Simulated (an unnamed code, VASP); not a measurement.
## Cross-check of Ta24O43 (amorphous TaO1.79) between VASP and the unnamed code

Wanted: the spread between two codes on one cell, functional and k mesh. Of the first pair: The structure shown is the start of the unnamed-code relaxation below; VASP solves that cell, so the two are compared at the walk's first step.

Program: the unnamed code. Level of theory: plane waves, with VASP 6.6.1 beside it; PBE. Results are calculated unless marked as measured.

### 1. Set-up

The cell holds 67 atoms: 24 Ta and 43 O. Cell: a = 9.737 Å, b = 9.737 Å, c = 9.737 Å, α = 90.0°, β = 90.0°, γ = 90.0°. 67 atoms (24 Ta, 43 O) packed at random and pushed apart as soft spheres at 9.05 g/cm^3; MD (Langevin at fixed volume unless said) with the MACE-MP-0b2 small potential (Batatia et al., arXiv:2401.00096), steps of 2 fs: 0.7 ps at 3200 K, 3200 to 1920 K in 0.7 ps, 1920 to 300 K in 2 ps; then atoms relaxed.

### 2. The unnamed code: relaxation, PBE

The unnamed code runs on its default PAW (the set named soft_2) files.

The two programs are compared at the cell with which this relaxation starts, whose forces are those of its first step.

The input, input.yaml:

```yaml
crystal:
  lattice:
    - [9.73737, 0.0, 0.0]
    - [0.0, 9.73737, 0.0]
    - [0.0, 0.0, 9.73737]
  atoms:
    - { symbol: Ta, position: [0.94793, 0.27068, 0.25081] }
    - { symbol: Ta, position: [0.64709, 0.67123, 0.74287] }
    - { symbol: Ta, position: [0.9359, 0.59022, 0.78565] }
    - { symbol: Ta, position: [0.26994, 0.67947, 0.74872] }
    - { symbol: Ta, position: [0.43693, 0.89826, 0.49083] }
    - { symbol: Ta, position: [0.80949, 0.8865, 0.3583] }
    - { symbol: Ta, position: [0.81897, 0.43947, 0.04848] }
    - { symbol: Ta, position: [0.18556, 0.05012, 0.86136] }
    - { symbol: Ta, position: [0.30127, 0.43362, 0.43513] }
    - { symbol: Ta, position: [0.54951, 0.39166, 0.3184] }
    - { symbol: Ta, position: [0.24002, 0.16834, 0.29521] }
    - { symbol: Ta, position: [0.78861, 0.49052, 0.50789] }
    - { symbol: Ta, position: [0.57921, 0.08721, 0.78563] }
    - { symbol: Ta, position: [0.11106, 0.42125, 0.00398] }
    - { symbol: Ta, position: [0.91283, 0.19987, 0.9338] }
    - { symbol: Ta, position: [0.43041, 0.93518, 0.98248] }
    - { symbol: Ta, position: [0.00874, 0.59193, 0.20475] }
    - { symbol: Ta, position: [0.34508, 0.6384, 0.19719] }
    - { symbol: Ta, position: [0.96076, 0.89437, 0.62833] }
    - { symbol: Ta, position: [0.66987, 0.22323, 0.51748] }
    - { symbol: Ta, position: [0.58242, 0.66073, 0.414] }
    - { symbol: Ta, position: [0.07237, 0.92334, 0.14025] }
    - { symbol: Ta, position: [0.51686, 0.45773, 0.62072] }
    - { symbol: Ta, position: [0.70791, 0.18204, 0.13601] }
    - { symbol: O, position: [0.91562, 0.80595, 0.19467] }
    - { symbol: O, position: [0.37126, 0.09708, 0.81748] }
    - { symbol: O, position: [0.26777, 0.84556, 0.88298] }
    - { symbol: O, position: [0.54472, 0.58684, 0.22397] }
    - { symbol: O, position: [0.15565, 0.53432, 0.82947] }
    - { symbol: O, position: [0.56027, 0.88077, 0.83668] }
    - { symbol: O, position: [0.82109, 0.0609, 0.25203] }
    - { symbol: O, position: [0.55895, 0.08777, 0.01473] }
    - { symbol: O, position: [0.77312, 0.10664, 0.82085] }
    - { symbol: O, position: [0.57546, 0.78305, 0.58907] }
    - { symbol: O, position: [0.00553, 0.83453, 0.45543] }
    - { symbol: O, position: [0.9652, 0.50885, 0.61469] }
    - { symbol: O, position: [0.45858, 0.61005, 0.79186] }
    - { symbol: O, position: [0.7869, 0.68675, 0.41598] }
    - { symbol: O, position: [0.09038, 0.02977, 0.69099] }
    - { symbol: O, position: [0.06898, 0.06, 0.28141] }
    - { symbol: O, position: [0.30733, 0.83436, 0.61928] }
    - { symbol: O, position: [0.28841, 0.50819, 0.06488] }
    - { symbol: O, position: [0.83005, 0.77757, 0.72865] }
    - { symbol: O, position: [0.60867, 0.18863, 0.32813] }
    - { symbol: O, position: [0.74744, 0.57327, 0.88945] }
    - { symbol: O, position: [0.3809, 0.74271, 0.37557] }
    - { symbol: O, position: [0.18886, 0.25936, 0.45825] }
    - { symbol: O, position: [0.53862, 0.05049, 0.58943] }
    - { symbol: O, position: [0.13352, 0.23312, 0.90132] }
    - { symbol: O, position: [0.25832, 0.02612, 0.08187] }
    - { symbol: O, position: [0.1351, 0.28412, 0.15993] }
    - { symbol: O, position: [0.30948, 0.5414, 0.598] }
    - { symbol: O, position: [0.6383, 0.37033, 0.11849] }
    - { symbol: O, position: [0.81191, 0.99805, 0.53228] }
    - { symbol: O, position: [0.44162, 0.7892, 0.10113] }
    - { symbol: O, position: [0.07176, 0.74654, 0.72388] }
    - { symbol: O, position: [0.5803, 0.27976, 0.70436] }
    - { symbol: O, position: [0.34869, 0.02417, 0.3682] }
    - { symbol: O, position: [0.17119, 0.75618, 0.16082] }
    - { symbol: O, position: [0.37026, 0.31425, 0.2586] }
    - { symbol: O, position: [0.61427, 0.88172, 0.34766] }
    - { symbol: O, position: [0.92564, 0.38943, 0.86769] }
    - { symbol: O, position: [0.84974, 0.28043, 0.46367] }
    - { symbol: O, position: [0.89716, 0.46802, 0.31572] }
    - { symbol: O, position: [0.97932, 0.6071, 0.00324] }
    - { symbol: O, position: [0.00594, 0.99343, 0.96854] }
    - { symbol: O, position: [0.18059, 0.55076, 0.31911] }
kpoints:
  mp_grid: { grid: [1, 1, 1] }
hamiltonian:
  xc: pbe
scf:
  occupations: { method: fermi_dirac, width: 0.1 }
output:
  forces: true
relax:
  f_tol: 0.04
  max_steps: 250
  cell: {}
```

Launch:

```bash
$ dft run input.yaml --threads 4 --pin off --max-ram 8192MiB --backend cpu --events-out ev --progress --plain --runs-dir out
```

Numbers of over 12 decimals in the logs are rounded to 6 here.

The log of the run:

```text
Engine: dft, x86_64-unknown-linux-gnu
Pseudopotentials: kind: paw
Pseudopotential: Ta, paw, valence charge 13, recommended cutoff 420 eV (normal), Ta.paw
Pseudopotential: O, paw, valence charge 6, recommended cutoff 420 eV (normal), O.paw
Functional definition: PBE
  parameter kappa = 0.804
  parameter beta = 0.066725
  exchange = pbe_x(kappa = kappa, mu = beta*pi^2/3)
  correlation = pbe_c(beta = beta)
Crystal: 67 atoms, lattice volume = 923.262 Å³
Basis set: ecut = 420 eV, 17941 PW (Γ), exchange–correlation on 144×144×144 points (8 copies of the dense FFT grid, shifted against one another)
Bands: 352, of which v1, the nominal top of the filled ones, is band 285 counted from 1 (284 counted from 0)
Symmetry: 1 space group operations
Space group: P1 (ITA 1), of the structure as read, at distance tolerance 9.7e-5 Å
k-points: 1
Non-local potential: Ta, projectors of the file, l = 0: 3, l = 1: 2, l = 2: 2, l = 3: 1
Non-local potential: O, projectors of the file, l = 0: 2, l = 1: 2, l = 2: 1
PAW form: soft (Blöchl's): semilocal exchange-correlation on the pseudo side does not see the compensation charge
PAW one-centre angular grid: Ta, 590 points (default); XC on 64 Gauss nodes
PAW one-centre angular grid: O, 110 points (default); XC on 64 Gauss nodes
Initial density: superposition of atomic densities (neutral atoms: chi_scale 0, normalization atom), corrected by the library's trained network
Initial wavefunctions: pseudopotential atomic-orbital guess
Functional: x = pbe(κ = 0.804, μ = 0.219515), c = pbe(β = 0.066725)
SCF iter   1: F=—  HF=-262819.445161 eV  |F-HF|=—  |Δ(HF+E_count)|=         —  Δρ=1.26e-2  dr2=2.73e0  ethr=1.77e-3  ⟨swp⟩=7.0  Hψ=1363  notcnv=0  defer=1
preconditioner: auto → LDOS  [metal: Δε(μ)=0.175 eV  Ē_g=10.816 eV  σ=0.100 eV  W_gap=0.41  n_scr=250 (ndim 8)  ℏωp=23.8 eV  f_vac=0.126  D(μ)=14.30/eV (n_scr^D=80)  β→1.0]
SCF iter   2: F=—  HF=-262819.314930 eV  |F-HF|=—  |Δ(HF+E_count)|=   1.30e-1  Δρ=9.92e-3  dr2=1.41e0  ethr=4.78e-4  ⟨swp⟩=3.0  Hψ=666  notcnv=0  defer=5
SCF iter   3: F=—  HF=-262819.103693 eV  |F-HF|=—  |Δ(HF+E_count)|=   2.11e-1  Δρ=4.56e-3  dr2=2.18e-1  ethr=2.47e-4  ⟨swp⟩=2.0  Hψ=600  notcnv=0  defer=5
SCF iter   4: F=—  HF=-262819.067772 eV  |F-HF|=—  |Δ(HF+E_count)|=   3.59e-2  Δρ=9.81e-4  dr2=1.66e-2  ethr=3.82e-5  ⟨swp⟩=2.0  Hψ=526  notcnv=0  defer=5
SCF iter   5: F=—  HF=-262819.066477 eV  |F-HF|=—  |Δ(HF+E_count)|=   1.30e-3  Δρ=3.94e-4  dr2=1.60e-3  ethr=2.91e-6  ⟨swp⟩=2.0  Hψ=498  notcnv=0  defer=5
SCF iter   6: F=—  HF=-262819.066468 eV  |F-HF|=—  |Δ(HF+E_count)|=   9.13e-6  Δρ=1.82e-4  dr2=2.95e-4  ethr=2.80e-7  ⟨swp⟩=2.0  Hψ=517  notcnv=0  defer=5
SCF iter   7: F=—  HF=-262819.066463 eV  |F-HF|=—  |Δ(HF+E_count)|=   4.89e-6  Δρ=6.59e-5  dr2=3.96e-5  ethr=5.17e-8  ⟨swp⟩=2.0  Hψ=516  notcnv=0  defer=5
SCF iter   8: F=—  HF=-262819.068324 eV  |F-HF|=—  |Δ(HF+E_count)|=   1.86e-3  Δρ=2.86e-5  dr2=7.83e-6  ethr=6.94e-9  ⟨swp⟩=2.0  Hψ=522  notcnv=0  defer=5
SCF iter   9: F=—  HF=-262819.068325 eV  |F-HF|=—  |Δ(HF+E_count)|=   8.68e-7  Δρ=9.75e-6  dr2=9.98e-7  ethr=1.37e-9  ⟨swp⟩=2.0  Hψ=554  notcnv=0  defer=5
SCF iter  10: F=—  HF=-262819.068325 eV  |F-HF|=—  |Δ(HF+E_count)|=   1.73e-7  Δρ=4.45e-6  dr2=1.74e-7  ethr=1.75e-10  ⟨swp⟩=2.0  Hψ=486  notcnv=0  defer=5
SCF iter  11: F=-262819.068325 eV  HF=-262819.068325 eV  |F-HF|=1.76e-8  |Δ(HF+E_count)|=   2.72e-8  Δρ=2.10e-6  dr2=3.59e-8  ethr=1.75e-11  ⟨swp⟩=4.0  Hψ=1077  notcnv=0
SCF 1 converged in 11 iterations: F = -262819.068325 eV  dr2 = 3.59e-8
  greatest PAW one-centre occupation: 1.000 electrons in one spin orbital (limit 2), on the Ta atom at site 18 (counted from 0), in its partial waves of l = 0
relax step   1: F+E_penalty+E_count = -262819.06832493 eV  Δ(F+E_penalty+E_count) = +0.000e0 eV  max|allowed force component| = 3.294e0 eV/Å  Δτ_max = 0.0000 Å  P = +4.622 GPa  Ω = 923.262 Å³  (11 SCF iters, dr2 threshold 1.00e-7 eV, accepted)
Crystal: 67 atoms, lattice volume = 953.854 Å³
Basis set: ecut = 420 eV, 18667 PW (Γ), exchange–correlation on 144×144×144 points (8 copies of the dense FFT grid, shifted against one another)
Initial density: handed on by an earlier stage of this run
Initial wavefunctions: those handed on with the density
SCF iter   1: F=—  HF=-262822.342715 eV  |F-HF|=—  |Δ(HF+E_count)|=         —  Δρ=1.97e-2  dr2=1.85e1  ethr=3.10e-3  ⟨swp⟩=10.0  Hψ=1642  notcnv=0
preconditioner: auto → LDOS  [metal: Δε(μ)=0.156 eV  Ē_g=10.705 eV  σ=0.100 eV  W_gap=0.37  n_scr=250 (ndim 8)  ℏωp=23.4 eV  f_vac=0.134  D(μ)=18.75/eV (n_scr^D=92)  β→1.0]
SCF iter   2: F=—  HF=-262821.337227 eV  |F-HF|=—  |Δ(HF+E_count)|=    1.01e0  Δρ=1.25e-2  dr2=4.14e0  ethr=3.10e-3  ⟨swp⟩=3.0  Hψ=708  notcnv=0  defer=6
SCF iter   3: F=—  HF=-262820.635760 eV  |F-HF|=—  |Δ(HF+E_count)|=   7.01e-1  Δρ=3.70e-3  dr2=2.04e-1  ethr=7.27e-4  ⟨swp⟩=3.0  Hψ=722  notcnv=0  defer=6
[...]
atom  19  Ta    -0.01710330     0.00555944     0.01072666
  atom  20  Ta     0.01166353    -0.00241118    -0.02882239
  atom  21  Ta     0.01136883     0.00580691     0.00575478
  atom  22  Ta     0.00420831     0.00256240     0.00405878
  atom  23  Ta    -0.00166576     0.00891694     0.00418536
  atom  24  Ta     0.00624198     0.00793663    -0.00114694
  atom  25  O      0.00331190     0.00040507     0.00009216
  atom  26  O     -0.00800412    -0.00213520     0.00062371
  atom  27  O     -0.00017815     0.00497280     0.00146280
  atom  28  O     -0.00244705    -0.00044176    -0.00345229
  atom  29  O      0.00525373     0.00276671    -0.00230959
  atom  30  O     -0.00146522    -0.00386956     0.00365915
  atom  31  O     -0.00070536     0.00805882    -0.00082915
  atom  32  O      0.00351951    -0.00485145     0.01464386
  atom  33  O      0.00616198    -0.00231030    -0.00343484
  atom  34  O     -0.00039911     0.00268117    -0.00290814
  atom  35  O     -0.00176279     0.00055550     0.00146148
  atom  36  O     -0.00249872     0.00159010     0.00002548
  atom  37  O      0.00408353    -0.00028746     0.00309511
  atom  38  O     -0.00126165     0.00502645    -0.00244860
  atom  39  O      0.00553649    -0.00129136    -0.00397660
  atom  40  O     -0.00056442    -0.00951895     0.00004296
  atom  41  O      0.00219919     0.00264914    -0.00183448
  atom  42  O     -0.00958314    -0.00261397    -0.00281423
[...]
atom  60  O     -0.00148735    -0.00411789    -0.00171294
  atom  61  O      0.00969272    -0.00292985    -0.00076685
  atom  62  O      0.00262994     0.00520920    -0.00431161
  atom  63  O     -0.00274305     0.01376377     0.00556378
  atom  64  O     -0.00206461     0.00515701     0.00755586
  atom  65  O      0.00150782     0.00098146     0.00419384
  atom  66  O      0.00328797    -0.00319206     0.00397194
  atom  67  O     -0.00132921     0.00065868    -0.00063522
  max |Σ_I F_I| component: 1.12e-5 eV/Å
--- Stress (GPa, compression-positive) ---
       -0.005984       0.004120       0.004824
        0.004120      -0.008970       0.004963
        0.004824       0.004963       0.021927
  P = ⅓ Tr σ = 0.0023 GPa (0.023 kbar)
--- Relaxed structure (38 steps of the walk, 33 accepted, 2 SCFs on fresh bases) ---
  F+E_penalty+E_count = -262823.94076615 eV   max|allowed force component| = 2.882e-2 eV/Å   (the final SCF, on the basis selected at the relaxed cell)
  cell:  # Å, volume = 932.4768 Å³
    - [9.710172, -0.023634, -0.089999]
    - [-0.023634, 9.685905, -0.056706]
    - [-0.089999, -0.056706, 9.915730]
  atoms:
    - { symbol: Ta, position: [0.947124, 0.248126, 0.261525] }
    - { symbol: Ta, position: [0.659121, 0.662448, 0.711907] }
    - { symbol: Ta, position: [0.947921, 0.594681, 0.774979] }
    - { symbol: Ta, position: [0.281217, 0.688045, 0.755072] }
    - { symbol: Ta, position: [0.442048, 0.906858, 0.490172] }
    - { symbol: Ta, position: [0.816152, 0.893324, 0.352280] }
    - { symbol: Ta, position: [0.802478, 0.461876, 0.025571] }
    - { symbol: Ta, position: [0.180879, 0.046015, 0.890929] }
    - { symbol: Ta, position: [0.242915, 0.435243, 0.439396] }
    - { symbol: Ta, position: [0.500162, 0.373341, 0.330231] }
    - { symbol: Ta, position: [0.266674, 0.181063, 0.274240] }
    - { symbol: Ta, position: [0.819899, 0.479421, 0.498694] }
    - { symbol: Ta, position: [0.571630, 0.109278, 0.803805] }
    - { symbol: Ta, position: [0.112028, 0.437502, 0.00672707] }
    - { symbol: Ta, position: [0.887182, 0.185967, 0.912557] }
    - { symbol: Ta, position: [0.444364, 0.925164, 1.013546] }
    - { symbol: Ta, position: [-0.014896, 0.606239, 0.194667] }
    - { symbol: Ta, position: [0.322422, 0.626834, 0.209273] }
    - { symbol: Ta, position: [0.966580, 0.898219, 0.626815] }
    - { symbol: Ta, position: [0.675330, 0.213867, 0.538811] }
    - { symbol: Ta, position: [0.590505, 0.657231, 0.416204] }
    - { symbol: Ta, position: [0.071538, 0.928482, 0.117422] }
    - { symbol: Ta, position: [0.501117, 0.453439, 0.603800] }
    - { symbol: Ta, position: [0.707483, 0.190295, 0.121332] }
    - { symbol: O, position: [0.904312, 0.809164, 0.184344] }
    - { symbol: O, position: [0.386061, 0.110157, 0.871976] }
    - { symbol: O, position: [0.271941, 0.845695, 0.880838] }
    - { symbol: O, position: [0.521000, 0.563592, 0.247572] }
    - { symbol: O, position: [0.167744, 0.544383, 0.834135] }
    - { symbol: O, position: [0.569279, 0.914577, 0.855601] }
    - { symbol: O, position: [0.821444, 0.065868, 0.262888] }
    - { symbol: O, position: [0.578239, 0.023170, 0.107213] }
    - { symbol: O, position: [0.776241, 0.141237, 0.753862] }
    - { symbol: O, position: [0.594512, 0.794977, 0.578997] }
    - { symbol: O, position: [0.000434447, 0.844012, 0.449062] }
    - { symbol: O, position: [0.984171, 0.493901, 0.607664] }
    - { symbol: O, position: [0.469189, 0.621445, 0.775823] }
    - { symbol: O, position: [0.793247, 0.667240, 0.394802] }
    - { symbol: O, position: [0.095475, 0.022275, 0.706086] }
    - { symbol: O, position: [0.076390, 0.069767, 0.254562] }
    - { symbol: O, position: [0.326320, 0.834942, 0.620206] }
    - { symbol: O, position: [0.296893, 0.498470, 0.064468] }
    - { symbol: O, position: [0.840947, 0.778976, 0.731114] }
    - { symbol: O, position: [0.613183, 0.199953, 0.355574] }
    - { symbol: O, position: [0.742126, 0.583776, 0.877501] }
    - { symbol: O, position: [0.388841, 0.745273, 0.377888] }
    - { symbol: O, position: [0.155267, 0.261019, 0.431915] }
    - { symbol: O, position: [0.538213, 0.062615, 0.604886] }
[...]
- { symbol: O, position: [0.416616, 0.250120, 0.180819] }
    - { symbol: O, position: [0.620523, 0.876897, 0.351478] }
    - { symbol: O, position: [0.930998, 0.393970, 0.868586] }
    - { symbol: O, position: [0.851076, 0.272563, 0.461049] }
    - { symbol: O, position: [0.916876, 0.450365, 0.312556] }
    - { symbol: O, position: [0.981401, 0.617176, -0.015343] }
    - { symbol: O, position: [-0.029793, 0.995270, 0.948251] }
    - { symbol: O, position: [0.155533, 0.574693, 0.329029] }
```

The job ended after 4.7 min (4 threads of Intel Xeon Platinum 8488C (Sapphire Rapids), shared host; peak memory 1.3 GiB).

(Continued in part 2 of 2.)

[Lines on the potential files, build, host, timing and source positions are cut from VASP's logs without a mark.]

[Logs are printed without paths, hosts, clocks, repeated set-up lines and the standing remarks that a program may print on its own settings, such as how far it seeks lower states.]

[Hosts, paths, dates, database ids (printed as entryN), source tags and the programs' standing remarks are cut or masked in the printed files.]

[VASP runs that did not converge can be left out without a line of their own.]
